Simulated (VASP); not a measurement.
# Shielding tensors and field gradients of CaF2 (Fluorite), part 3 of 3

Wanted: the shieldings and field gradients at the nuclei of CaF2 (Fluorite). The cell is of the fluorite type, one of the forms listed for this formula, which need not be the common one. The start is a cell from a database of measured crystal structures.

VASP 6.6.1, plane waves and PAW; the level of theory is named at each step.

So far. Step 2 (Ground state): The cell has a gap of 7.28 eV on this mesh and a pressure of +2.5 GPa, which holds the misfit of the given cell and coordinates with this functional, and any error of cutoff, mesh and data sets.

**4. Another functional**

This step: chemical shifts by linear response (GIPAW), LDA; plane waves and PAW (Ca_sv, F) (VASP 6.6.1).

The functional is changed, to see how much the shieldings depend on it.

INCAR reads:

```
SYSTEM = CaF2
PREC = Accurate
ENCUT = 560
EDIFF = 1E-09
NELM = 100
ISMEAR = 0
SIGMA = 0.01
LREAL = .FALSE.
ALGO = Normal
GGA = CA
NBANDS = 18
LWAVE = .FALSE.
LCHARG = .FALSE.
KPAR = 2
LCHIMAG = .TRUE.
LEFG = .TRUE.
DQ = 0.001
ICHIBARE = 1
LNMR_SYM_RED = .TRUE.
```

POSCAR reads:

```
CaF2
1.0
    0.0000000000      2.7310000000      2.7310000000
    2.7310000000      0.0000000000      2.7310000000
    2.7310000000      2.7310000000      0.0000000000
Ca F
1 2
Direct
    0.0000000000      0.0000000000      0.0000000000
    0.7500000000      0.7500000000      0.7500000000
    0.2500000000      0.2500000000      0.2500000000
```

KPOINTS reads:

```
Automatic mesh
0
Gamma
6 6 6
0 0 0
```

PAW data sets: Ca_sv and F (PBE family, release 64).

Launch:

```
mpirun -np 2 vasp_std
```

Log:

```text
[banner, memory and clock lines left out]
running    2 mpi-ranks, on    1 nodes
 distrk:  each k-point on    1 cores,    2 groups
 distr:  one band on    1 cores,    1 groups

 POSCAR found type information on POSCAR CaF
 POSCAR found :  2 types and       3 ions
|                                                                             |
|               ----> ADVICE to this user running VASP <----                  |
|                                                                             |
|     You enforced a specific xc type in the INCAR file but a different       |
|     [... a line on the potential file left out ...]
|     I HOPE YOU KNOW WHAT YOU ARE DOING!                                     |
|                                                                             |

 LDA part: xc-table for (Slater(with rela. corr.)+CA(PZ))
 , standard interpolation
 POSCAR, INCAR and KPOINTS ok, starting setup
 FFT: planning ... GRIDC
 FFT: planning ... GRID_SOFT
 FFT: planning ... GRID
 WAVECAR not read
 entering main loop
       N       E                     dE             d eps       ncg     rms          rms(c)
DAV:   1     0.222774773039E+03    0.22277E+03   -0.14206E+04   576   0.144E+03
DAV:   2    -0.966991700864E+01   -0.23244E+03   -0.22588E+03   714   0.368E+02
DAV:   3    -0.198193453005E+02   -0.10149E+02   -0.10126E+02   618   0.829E+01
DAV:   4    -0.201851000713E+02   -0.36575E+00   -0.36546E+00   950   0.123E+01
DAV:   5    -0.201883809018E+02   -0.32808E-02   -0.32807E-02   630   0.127E+00    0.719E+00
DAV:   6    -0.191485764013E+02    0.10398E+01   -0.46756E+00   604   0.152E+01    0.308E+00
DAV:   7    -0.191084055824E+02    0.40171E-01   -0.13630E-01   666   0.358E+00    0.165E+00
DAV:   8    -0.190902386603E+02    0.18167E-01   -0.31742E-02   852   0.195E+00    0.155E-01
DAV:   9    -0.190910423514E+02   -0.80369E-03   -0.40043E-03   764   0.411E-01    0.111E-01
DAV:  10    -0.190911719877E+02   -0.12964E-03   -0.67979E-04   658   0.256E-01    0.161E-02
DAV:  11    -0.190911735751E+02   -0.15874E-05   -0.34413E-05   682   0.605E-02    0.430E-03
DAV:  12    -0.190911738033E+02   -0.22824E-06   -0.20916E-06   738   0.123E-02    0.193E-03
DAV:  13    -0.190911737328E+02    0.70499E-07   -0.49502E-07   752   0.608E-03    0.652E-04
DAV:  14    -0.190911737289E+02    0.39558E-08   -0.14865E-08   738   0.124E-03    0.412E-04
DAV:  15    -0.190911737265E+02    0.23665E-08   -0.58735E-09   746   0.646E-04    0.997E-05
DAV:  16    -0.190911737265E+02    0.37744E-10   -0.93464E-10   324   0.290E-04
ion   1
     0.0000000     0.0000000    -0.0000000    -0.0000000     0.0000000    -0.0000000
     0.0000398     0.0000000    -0.0000000    -0.0000000     0.0000000    -0.0000000
     0.0000548     0.0000000    -0.0000000    -0.0000000     0.0000000    -0.0000000
     0.0000754     0.0000000    -0.0000000    -0.0000000     0.0000000    -0.0000000
     0.0001039     0.0000000    -0.0000000    -0.0000000     0.0000000    -0.0000000

     0.0000000     0.0000000    -0.0000000    -0.0000000     0.0000000    -0.0000000
     0.0000398     0.0000000    -0.0000000    -0.0000000     0.0000000    -0.0000000
     0.0000548     0.0000000    -0.0000000    -0.0000000     0.0000000    -0.0000000
     0.0000754     0.0000000    -0.0000000    -0.0000000     0.0000000    -0.0000000
     0.0001039     0.0000000    -0.0000000    -0.0000000     0.0000000    -0.0000000

ion   2
     0.0000000    -0.0000000     0.0000000     0.0000000     0.0000000     0.0000000
     0.0000310    -0.0000000     0.0000000     0.0000000     0.0000000     0.0000000
     0.0000427    -0.0000000     0.0000000     0.0000000     0.0000000     0.0000000
     0.0000588    -0.0000000     0.0000000     0.0000000     0.0000000     0.0000000
     0.0000810    -0.0000000     0.0000000     0.0000000     0.0000000     0.0000000

     0.0000000    -0.0000000     0.0000000     0.0000000     0.0000000     0.0000000
     0.0000310    -0.0000000     0.0000000     0.0000000     0.0000000     0.0000000
     0.0000427    -0.0000000     0.0000000     0.0000000     0.0000000     0.0000000
     0.0000588    -0.0000000     0.0000000     0.0000000     0.0000000     0.0000000
     0.0000810    -0.0000000     0.0000000     0.0000000     0.0000000     0.0000000

ion   3
     0.0000000     0.0000000     0.0000000     0.0000000     0.0000000     0.0000000
     0.0000310     0.0000000     0.0000000     0.0000000     0.0000000     0.0000000
     0.0000427     0.0000000     0.0000000     0.0000000     0.0000000     0.0000000
     0.0000588     0.0000000     0.0000000     0.0000000     0.0000000     0.0000000
     0.0000810     0.0000000     0.0000000     0.0000000     0.0000000     0.0000000

     0.0000000     0.0000000     0.0000000     0.0000000     0.0000000     0.0000000
     0.0000310     0.0000000     0.0000000     0.0000000     0.0000000     0.0000000
     0.0000427     0.0000000     0.0000000     0.0000000     0.0000000     0.0000000
     0.0000588     0.0000000     0.0000000     0.0000000     0.0000000     0.0000000
     0.0000810     0.0000000     0.0000000     0.0000000     0.0000000     0.0000000

   1 F= -.19091174E+02 E0= -.19091174E+02  d E =-.469627E-28
DAV:   1    -0.295702798587E+03   -0.29570E+03    0.00000E+00     0   0.000E+00
DAV:   2    -0.295702798587E+03    0.00000E+00    0.00000E+00     0   0.000E+00
BDIR= 1  IDIR= 2  IQ= -1
DAV:   1    -0.591403230308E+03   -0.59140E+03   -0.19229E-02   634   0.122E+00
DAV:   2    -0.591403330177E+03   -0.99869E-04   -0.99869E-04   676   0.239E-01
DAV:   3    -0.591403331335E+03   -0.11581E-05   -0.11581E-05   838   0.165E-02
DAV:   4    -0.591403331352E+03   -0.16948E-07   -0.17013E-07   718   0.132E-03
DAV:   5    -0.591403331353E+03   -0.79285E-09   -0.75652E-09   534   0.102E-04
       N       E                     dE             d eps       ncg     rms
RMM:   1    -0.746724316131E+02   -0.74672E+02   -0.12457E+02   828   0.102E+02
RMM:   2    -0.770267532265E+02   -0.23543E+01   -0.75047E+00  1119   0.116E+01
RMM:   3    -0.771947535507E+02   -0.16800E+00   -0.50632E-01  1137   0.259E+00
RMM:   4    -0.772051600857E+02   -0.10407E-01   -0.37701E-02  1164   0.582E-01
RMM:   5    -0.772057075538E+02   -0.54747E-03   -0.16364E-03  1191   0.122E-01
RMM:   6    -0.772057378850E+02   -0.30331E-04   -0.12205E-04  1163   0.243E-02
RMM:   7    -0.772057399235E+02   -0.20385E-05   -0.64715E-06  1136   0.503E-03
RMM:   8    -0.772057400598E+02   -0.13625E-06   -0.56492E-07  1005   0.125E-03
RMM:   9    -0.772057400690E+02   -0.92149E-08   -0.30040E-08   808   0.306E-04
RMM:  10    -0.772057400696E+02   -0.62956E-09   -0.25787E-09   642   0.987E-05
BDIR= 1  IDIR= 2  IQ=  0
[...]
RLQ:   9    -0.230324158802E+01   -0.25559E-09   -0.11533E-09   574   0.816E-05
BDIR= 3  IDIR= 1  IQ= -1
DAV:   1    -0.591407993835E+03   -0.59141E+03   -0.19666E-02   636   0.122E+00
DAV:   2    -0.591408098868E+03   -0.10503E-03   -0.10503E-03   694   0.247E-01
DAV:   3    -0.591408100228E+03   -0.13600E-05   -0.13600E-05   832   0.168E-02
DAV:   4    -0.591408100246E+03   -0.18555E-07   -0.18573E-07   730   0.149E-03
DAV:   5    -0.591408100247E+03   -0.76466E-09   -0.79930E-09   532   0.128E-04
       N       E                     dE             d eps       ncg     rms
RMM:   1    -0.735312093595E+02   -0.73531E+02   -0.12154E+02   825   0.102E+02
RMM:   2    -0.759148130172E+02   -0.23836E+01   -0.86319E+00  1135   0.123E+01
RMM:   3    -0.761252649249E+02   -0.21045E+00   -0.67286E-01  1163   0.302E+00
RMM:   4    -0.761380882888E+02   -0.12823E-01   -0.43539E-02  1178   0.665E-01
RMM:   5    -0.761387331190E+02   -0.64483E-03   -0.20116E-03  1217   0.144E-01
RMM:   6    -0.761387696732E+02   -0.36554E-04   -0.15069E-04  1207   0.299E-02
RMM:   7    -0.761387721681E+02   -0.24949E-05   -0.75551E-06  1183   0.640E-03
RMM:   8    -0.761387723262E+02   -0.15809E-06   -0.61076E-07  1061   0.150E-03
RMM:   9    -0.761387723373E+02   -0.11071E-07   -0.33574E-08   882   0.379E-04
RMM:  10    -0.761387723381E+02   -0.78037E-09   -0.31887E-09   690   0.114E-04
BDIR= 3  IDIR= 1  IQ=  0
DAV:   1    -0.591405585694E+03   -0.59141E+03   -0.19454E-10   306   0.114E-04
DAV:   2    -0.591405585694E+03    0.30354E-10   -0.67879E-11   306   0.490E-05
       N       E                     dE             d eps       ncg     rms
RMM:   1    -0.735287094745E+02   -0.73529E+02   -0.12153E+02   825   0.102E+02
RMM:   2    -0.759128049340E+02   -0.23841E+01   -0.86371E+00  1135   0.123E+01
RMM:   3    -0.761232685652E+02   -0.21046E+00   -0.67292E-01  1151   0.302E+00
RMM:   4    -0.761360780512E+02   -0.12809E-01   -0.43530E-02  1156   0.664E-01
RMM:   5    -0.761367224481E+02   -0.64440E-03   -0.20084E-03  1177   0.143E-01
RMM:   6    -0.761367588658E+02   -0.36418E-04   -0.15028E-04  1154   0.296E-02
RMM:   7    -0.761367613448E+02   -0.24791E-05   -0.73826E-06  1104   0.629E-03
RMM:   8    -0.761367615009E+02   -0.15606E-06   -0.60749E-07   976   0.148E-03
RMM:   9    -0.761367615116E+02   -0.10771E-07   -0.30601E-08   810   0.369E-04
RMM:  10    -0.761367615123E+02   -0.70112E-09   -0.28228E-09   637   0.111E-04
BDIR= 3  IDIR= 1  IQ=  1
DAV:   1    -0.591402981488E+03   -0.59140E+03   -0.19658E-02   628   0.122E+00
DAV:   2    -0.591403088373E+03   -0.10689E-03   -0.10689E-03   702   0.247E-01
DAV:   3    -0.591403089624E+03   -0.12513E-05   -0.12513E-05   824   0.164E-02
DAV:   4    -0.591403089642E+03   -0.18485E-07   -0.18546E-07   746   0.145E-03
DAV:   5    -0.591403089643E+03   -0.80968E-09   -0.78054E-09   516   0.117E-04
       N       E                     dE             d eps       ncg     rms
RMM:   1    -0.735259410076E+02   -0.73526E+02   -0.12152E+02   825   0.102E+02
RMM:   2    -0.759104121203E+02   -0.23845E+01   -0.86418E+00  1135   0.123E+01
RMM:   3    -0.761208862996E+02   -0.21047E+00   -0.67311E-01  1163   0.302E+00
RMM:   4    -0.761336831471E+02   -0.12797E-01   -0.43529E-02  1178   0.664E-01
RMM:   5    -0.761343275836E+02   -0.64444E-03   -0.20087E-03  1217   0.143E-01
RMM:   6    -0.761343641795E+02   -0.36596E-04   -0.15117E-04  1207   0.299E-02
RMM:   7    -0.761343666973E+02   -0.25178E-05   -0.76364E-06  1182   0.642E-03
RMM:   8    -0.761343668569E+02   -0.15954E-06   -0.61563E-07  1062   0.150E-03
RMM:   9    -0.761343668681E+02   -0.11192E-07   -0.34008E-08   879   0.380E-04
RMM:  10    -0.761343668689E+02   -0.78963E-09   -0.32283E-09   690   0.114E-04
BDIR= 3  IDIR= 2  IQ= -1
DAV:   1    -0.591403230308E+03   -0.59140E+03   -0.19229E-02   634   0.122E+00
DAV:   2    -0.591403330177E+03   -0.99869E-04   -0.99869E-04   676   0.239E-01
DAV:   3    -0.591403331335E+03   -0.11581E-05   -0.11581E-05   838   0.165E-02
DAV:   4    -0.591403331352E+03   -0.17005E-07   -0.17013E-07   718   0.132E-03
DAV:   5    -0.591403331353E+03   -0.77830E-09   -0.75646E-09   534   0.102E-04
       N       E                     dE             d eps       ncg     rms
RMM:   1    -0.743484685938E+02   -0.74348E+02   -0.12429E+02   810   0.102E+02
RMM:   2    -0.768153089317E+02   -0.24668E+01   -0.86287E+00  1122   0.123E+01
RMM:   3    -0.770286981534E+02   -0.21339E+00   -0.70146E-01  1149   0.307E+00
RMM:   4    -0.770415631734E+02   -0.12865E-01   -0.43830E-02  1173   0.678E-01
RMM:   5    -0.770422158767E+02   -0.65270E-03   -0.21541E-03  1196   0.149E-01
RMM:   6    -0.770422550215E+02   -0.39145E-04   -0.16191E-04  1195   0.306E-02
RMM:   7    -0.770422575335E+02   -0.25121E-05   -0.75662E-06  1158   0.643E-03
RMM:   8    -0.770422576794E+02   -0.14592E-06   -0.58122E-07  1046   0.150E-03
RMM:   9    -0.770422576896E+02   -0.10111E-07   -0.33904E-08   853   0.379E-04
RMM:  10    -0.770422576903E+02   -0.72306E-09   -0.29640E-09   689   0.115E-04
BDIR= 3  IDIR= 2  IQ=  0
DAV:   1    -0.591405585694E+03   -0.59141E+03   -0.19470E-10   306   0.114E-04
DAV:   2    -0.591405585694E+03   -0.67644E-10   -0.66960E-11   306   0.490E-05
       N       E                     dE             d eps       ncg     rms
RMM:   1    -0.743541061118E+02   -0.74354E+02   -0.12430E+02   810   0.102E+02
RMM:   2    -0.768207121340E+02   -0.24666E+01   -0.86204E+00  1122   0.123E+01
RMM:   3    -0.770340802176E+02   -0.21337E+00   -0.70139E-01  1140   0.307E+00
RMM:   4    -0.770469617218E+02   -0.12882E-01   -0.43814E-02  1143   0.679E-01
RMM:   5    -0.770476142931E+02   -0.65257E-03   -0.21560E-03  1161   0.149E-01
RMM:   6    -0.770476532603E+02   -0.38967E-04   -0.16114E-04  1139   0.305E-02
RMM:   7    -0.770476557451E+02   -0.24848E-05   -0.73726E-06  1095   0.637E-03
RMM:   8    -0.770476558856E+02   -0.14052E-06   -0.56021E-07   964   0.148E-03
RMM:   9    -0.770476558951E+02   -0.95242E-08   -0.31114E-08   787   0.373E-04
RMM:  10    -0.770476558958E+02   -0.67125E-09   -0.27068E-09   627   0.114E-04
BDIR= 3  IDIR= 2  IQ=  1
DAV:   1    -0.591407689951E+03   -0.59141E+03   -0.19238E-02   642   0.122E+00
DAV:   2    -0.591407787927E+03   -0.97977E-04   -0.97977E-04   668   0.239E-01
DAV:   3    -0.591407789193E+03   -0.12655E-05   -0.12654E-05   846   0.169E-02
DAV:   4    -0.591407789210E+03   -0.17060E-07   -0.17041E-07   702   0.137E-03
DAV:   5    -0.591407789211E+03   -0.77625E-09   -0.77581E-09   550   0.113E-04
       N       E                     dE             d eps       ncg     rms
RMM:   1    -0.743592315592E+02   -0.74359E+02   -0.12430E+02   810   0.102E+02
RMM:   2    -0.768256580111E+02   -0.24664E+01   -0.86120E+00  1120   0.123E+01
RMM:   3    -0.770390165698E+02   -0.21336E+00   -0.70132E-01  1148   0.307E+00
RMM:   4    -0.770519147009E+02   -0.12898E-01   -0.43796E-02  1176   0.680E-01
RMM:   5    -0.770525675142E+02   -0.65281E-03   -0.21604E-03  1199   0.150E-01
RMM:   6    -0.770526065644E+02   -0.39050E-04   -0.16130E-04  1192   0.306E-02
RMM:   7    -0.770526090504E+02   -0.24860E-05   -0.74748E-06  1158   0.640E-03
RMM:   8    -0.770526091982E+02   -0.14784E-06   -0.58772E-07  1043   0.151E-03
RMM:   9    -0.770526092083E+02   -0.10089E-07   -0.33680E-08   851   0.376E-04
RMM:  10    -0.770526092090E+02   -0.71728E-09   -0.29174E-09   692   0.113E-04
       N       E                     dE             d eps       ncg     rms
RLQ:   1    -0.206025796157E+01   -0.20603E+01   -0.17818E+01   906   0.280E+01
RLQ:   2    -0.210548172816E+01   -0.45224E-01   -0.11156E-01   982   0.133E+00
RLQ:   3    -0.210841842488E+01   -0.29367E-02   -0.85029E-03   979   0.230E-01
RLQ:   4    -0.210859677493E+01   -0.17835E-03   -0.48774E-04  1002   0.477E-02
RLQ:   5    -0.210860736664E+01   -0.10592E-04   -0.29599E-05   909   0.106E-02
RLQ:   6    -0.210860796997E+01   -0.60332E-06   -0.20249E-06   794   0.231E-03
RLQ:   7    -0.210860800705E+01   -0.37082E-07   -0.12027E-07   638   0.571E-04
RLQ:   8    -0.210860800878E+01   -0.17356E-08   -0.35176E-09   517   0.134E-04
RLQ:   9    -0.210860800894E+01   -0.15558E-09   -0.66658E-10   455   0.633E-05
```

Run time: 6.1 min. Hardware: 2 MPI ranks of AMD EPYC 7R43, shared host; peak memory 0.35 GiB.

Parts of OUTCAR (step 4):

```text
The static configuration has the point symmetry O_h .

 Found     16 irreducible k-points:

   NELECT =      24.0000    total number of electrons

  Total       -1.5408662     -1.5408662     -1.5408662      0.0000000     -0.0000000      0.0000000
  in kB      -60.6010853    -60.6010853    -60.6010853      0.0000000     -0.0000000      0.0000000
  external PRESSURE =     -60.6010853 kB  Pullay stress =       0.0000000 kB

 POSITION                                       TOTAL-FORCE (eV/Angst)
 -----------------------------------------------------------------------------------
      0.00000      0.00000      0.00000        -0.000000     -0.000000     -0.000000
      4.09650      4.09650      4.09650        -0.000000     -0.000000     -0.000000
      1.36550      1.36550      1.36550         0.000000      0.000000      0.000000
 -----------------------------------------------------------------------------------
    total drift:                                0.000000     -0.000000      0.000000

  ORBITAL MAGNETIC SUSCEPTIBILITY, excluding core contribution
 -------------------------------------------------------------
  Approximate magnetic susceptibility, pGv (10^-6 cm^3/mole)
     1        -23.058251         -0.000000          0.000000
     2          0.000000        -23.058251          0.000000
     3          0.000000          0.000000        -23.058251
 -------------------------------------------------------------
  Approximate magnetic susceptibility, vGv (10^-6 cm^3/mole)
     1        -23.152819         -0.000000          0.000000
     2          0.000000        -23.152819         -0.000000
     3         -0.000000          0.000000        -23.152819

  BDIR labels direction of applied magnetic field (i.e. B0)
  For BDIR==1, B0 along x-axis, etc.
  Induced field listed along cartesian directions for each BDIR
 ------------------------------------------------------------------------------------------
                 EXCLUDING G=0 CONTRIBUTION              INCLUDING G=0 CONTRIBUTION
 ------------------------------------------------------------------------------------------
  ion  BDIR            X           Y           Z                X           Y           Z
          (   iso_shield        span        skew ) (   iso_shield        span        skew )
 ------------------------------------------------------------------------------------------
    1     1    1105.5805     -0.0000      0.0000        1113.8038     -0.0000      0.0000
          2       0.0000   1105.5805     -0.0000           0.0000   1113.8038     -0.0000
          3       0.0000      0.0000   1105.5805           0.0000      0.0000   1113.8038
          (    1105.5805      0.0000      0.0000 ) (    1113.8038      0.0000      0.0000 )

    2     1     189.6047      0.0000     -0.0000         197.8280      0.0000     -0.0000
          2      -0.0000    189.6047     -0.0000          -0.0000    197.8280     -0.0000
          3       0.0000      0.0000    189.6047           0.0000      0.0000    197.8280
          (     189.6047      0.0000      0.0000 ) (     197.8280      0.0000      0.0000 )

    3     1     189.6047      0.0000     -0.0000         197.8280      0.0000     -0.0000
          2       0.0000    189.6047      0.0000           0.0000    197.8280      0.0000
          3       0.0000      0.0000    189.6047           0.0000      0.0000    197.8280
          (     189.6047      0.0000      0.0000 ) (     197.8280      0.0000      0.0000 )
 ------------------------------------------------------------------------------------------

[... 10 parts as in an earlier step ...]

[... 1 further part left out ...]
```

The PAW data sets were made with PBE, though LDA sets exist; this is a small mismatch.

This step gave:

* free energy (TOTEN): -19.09 eV
* Fermi energy: -1.326 eV
* pressure: -6.060 GPa
* gap on the k-mesh: 6.912 eV
* least direct gap on the k-mesh: 7.173 eV

Valence and core; the G = 0 term is that of a spherical sample. NMR shielding, by row:

| atom | isotropic shielding (ppm) | span (ppm) | skew | isotropic shielding without the G = 0 term (ppm) |
| --- | --- | --- | --- | --- |
| Ca1 | 1114 | 0 | - | 1106 |
| F2 | 197.8 | 0 | - | 189.6 |
| F3 | 197.8 | 0 | - | 189.6 |

Ordered as |Vzz| ≥ |Vxx| ≥ |Vyy|, the program's way. Electric field gradients, by row:

| atom | Vxx (V/Å²) | Vyy (V/Å²) | Vzz (V/Å²) | asymmetry |
| --- | --- | --- | --- | --- |
| Ca1 | 0 | 0 | -0.001 | - |
| F2 | 0.002 | 0.002 | -0.004 | - |
| F3 | 0.002 | 0.002 | -0.004 | - |

Against the first shielding run the largest change is -20.6 ppm, on F2.

**5. Summary**

This step: chemical shifts by linear response (GIPAW), PBE, LDA; plane waves and PAW (VASP 6.6.1).

This step runs nothing: it gathers the runs above.

Isotropic shieldings. Cost is wall time times ranks on a shared host. Shieldings by setting:

| run | ENCUT (eV) | k mesh | Ca1, Wyckoff letter a (ppm) | F2, Wyckoff letter c (ppm) | cost (core minutes) |
| --- | --- | --- | --- | --- | --- |
| first shielding run | 560 | 6x6x6 | 1134 | 218.5 | 12.5 |
| another functional | 560 | 6x6x6 | 1114 | 197.8 | 12.14 |

**6. What came out**

| Quantity | Value |
| --- | --- |
| Ca, isotropic shielding | 1134.2 ppm |
| F, isotropic shielding | 218.5 ppm |

At PBE, in the first shielding run, the isotropic shieldings are Ca 1134.2 ppm; F 218.5 ppm. In the first shielding run all tensors are isotropic to 0.5 ppm, as the cubic site symmetry asks. In the undistorted cell the field gradients vanish by symmetry; what its table shows is numerical noise. Against the first shielding run, the one with another functional moves the shieldings by at most 21 ppm. Shifts were not obtained, since a shift is the shielding of a reference compound, computed alike, less these values. The G = 0 term is the part set by the sample's shape, taken here for a sphere. Semilocal functionals put the empty Ca 3d states too low, a known bias of shieldings near Ca. No finer mesh was run, so convergence in it isn't shown. VASP's guide advises LASPH and NLSPLINE for shieldings, which this input doesn't set; the effect wasn't tested. Where the functional isn't the one that the data sets were made with, the shieldings hold that mismatch too. The cell is of the fluorite type, one of the forms listed for this formula, which need not be the common one.

[Lines on the potential files, build, host, timing and source positions are cut from VASP's logs without a mark.]

[Logs are printed without paths, hosts, clocks, repeated set-up lines and the standing remarks that a program may print on its own settings, such as how far it seeks lower states.]

[Hosts, paths, dates, database ids (printed as entryN), source tags and the programs' standing remarks are cut or masked in the printed files.]
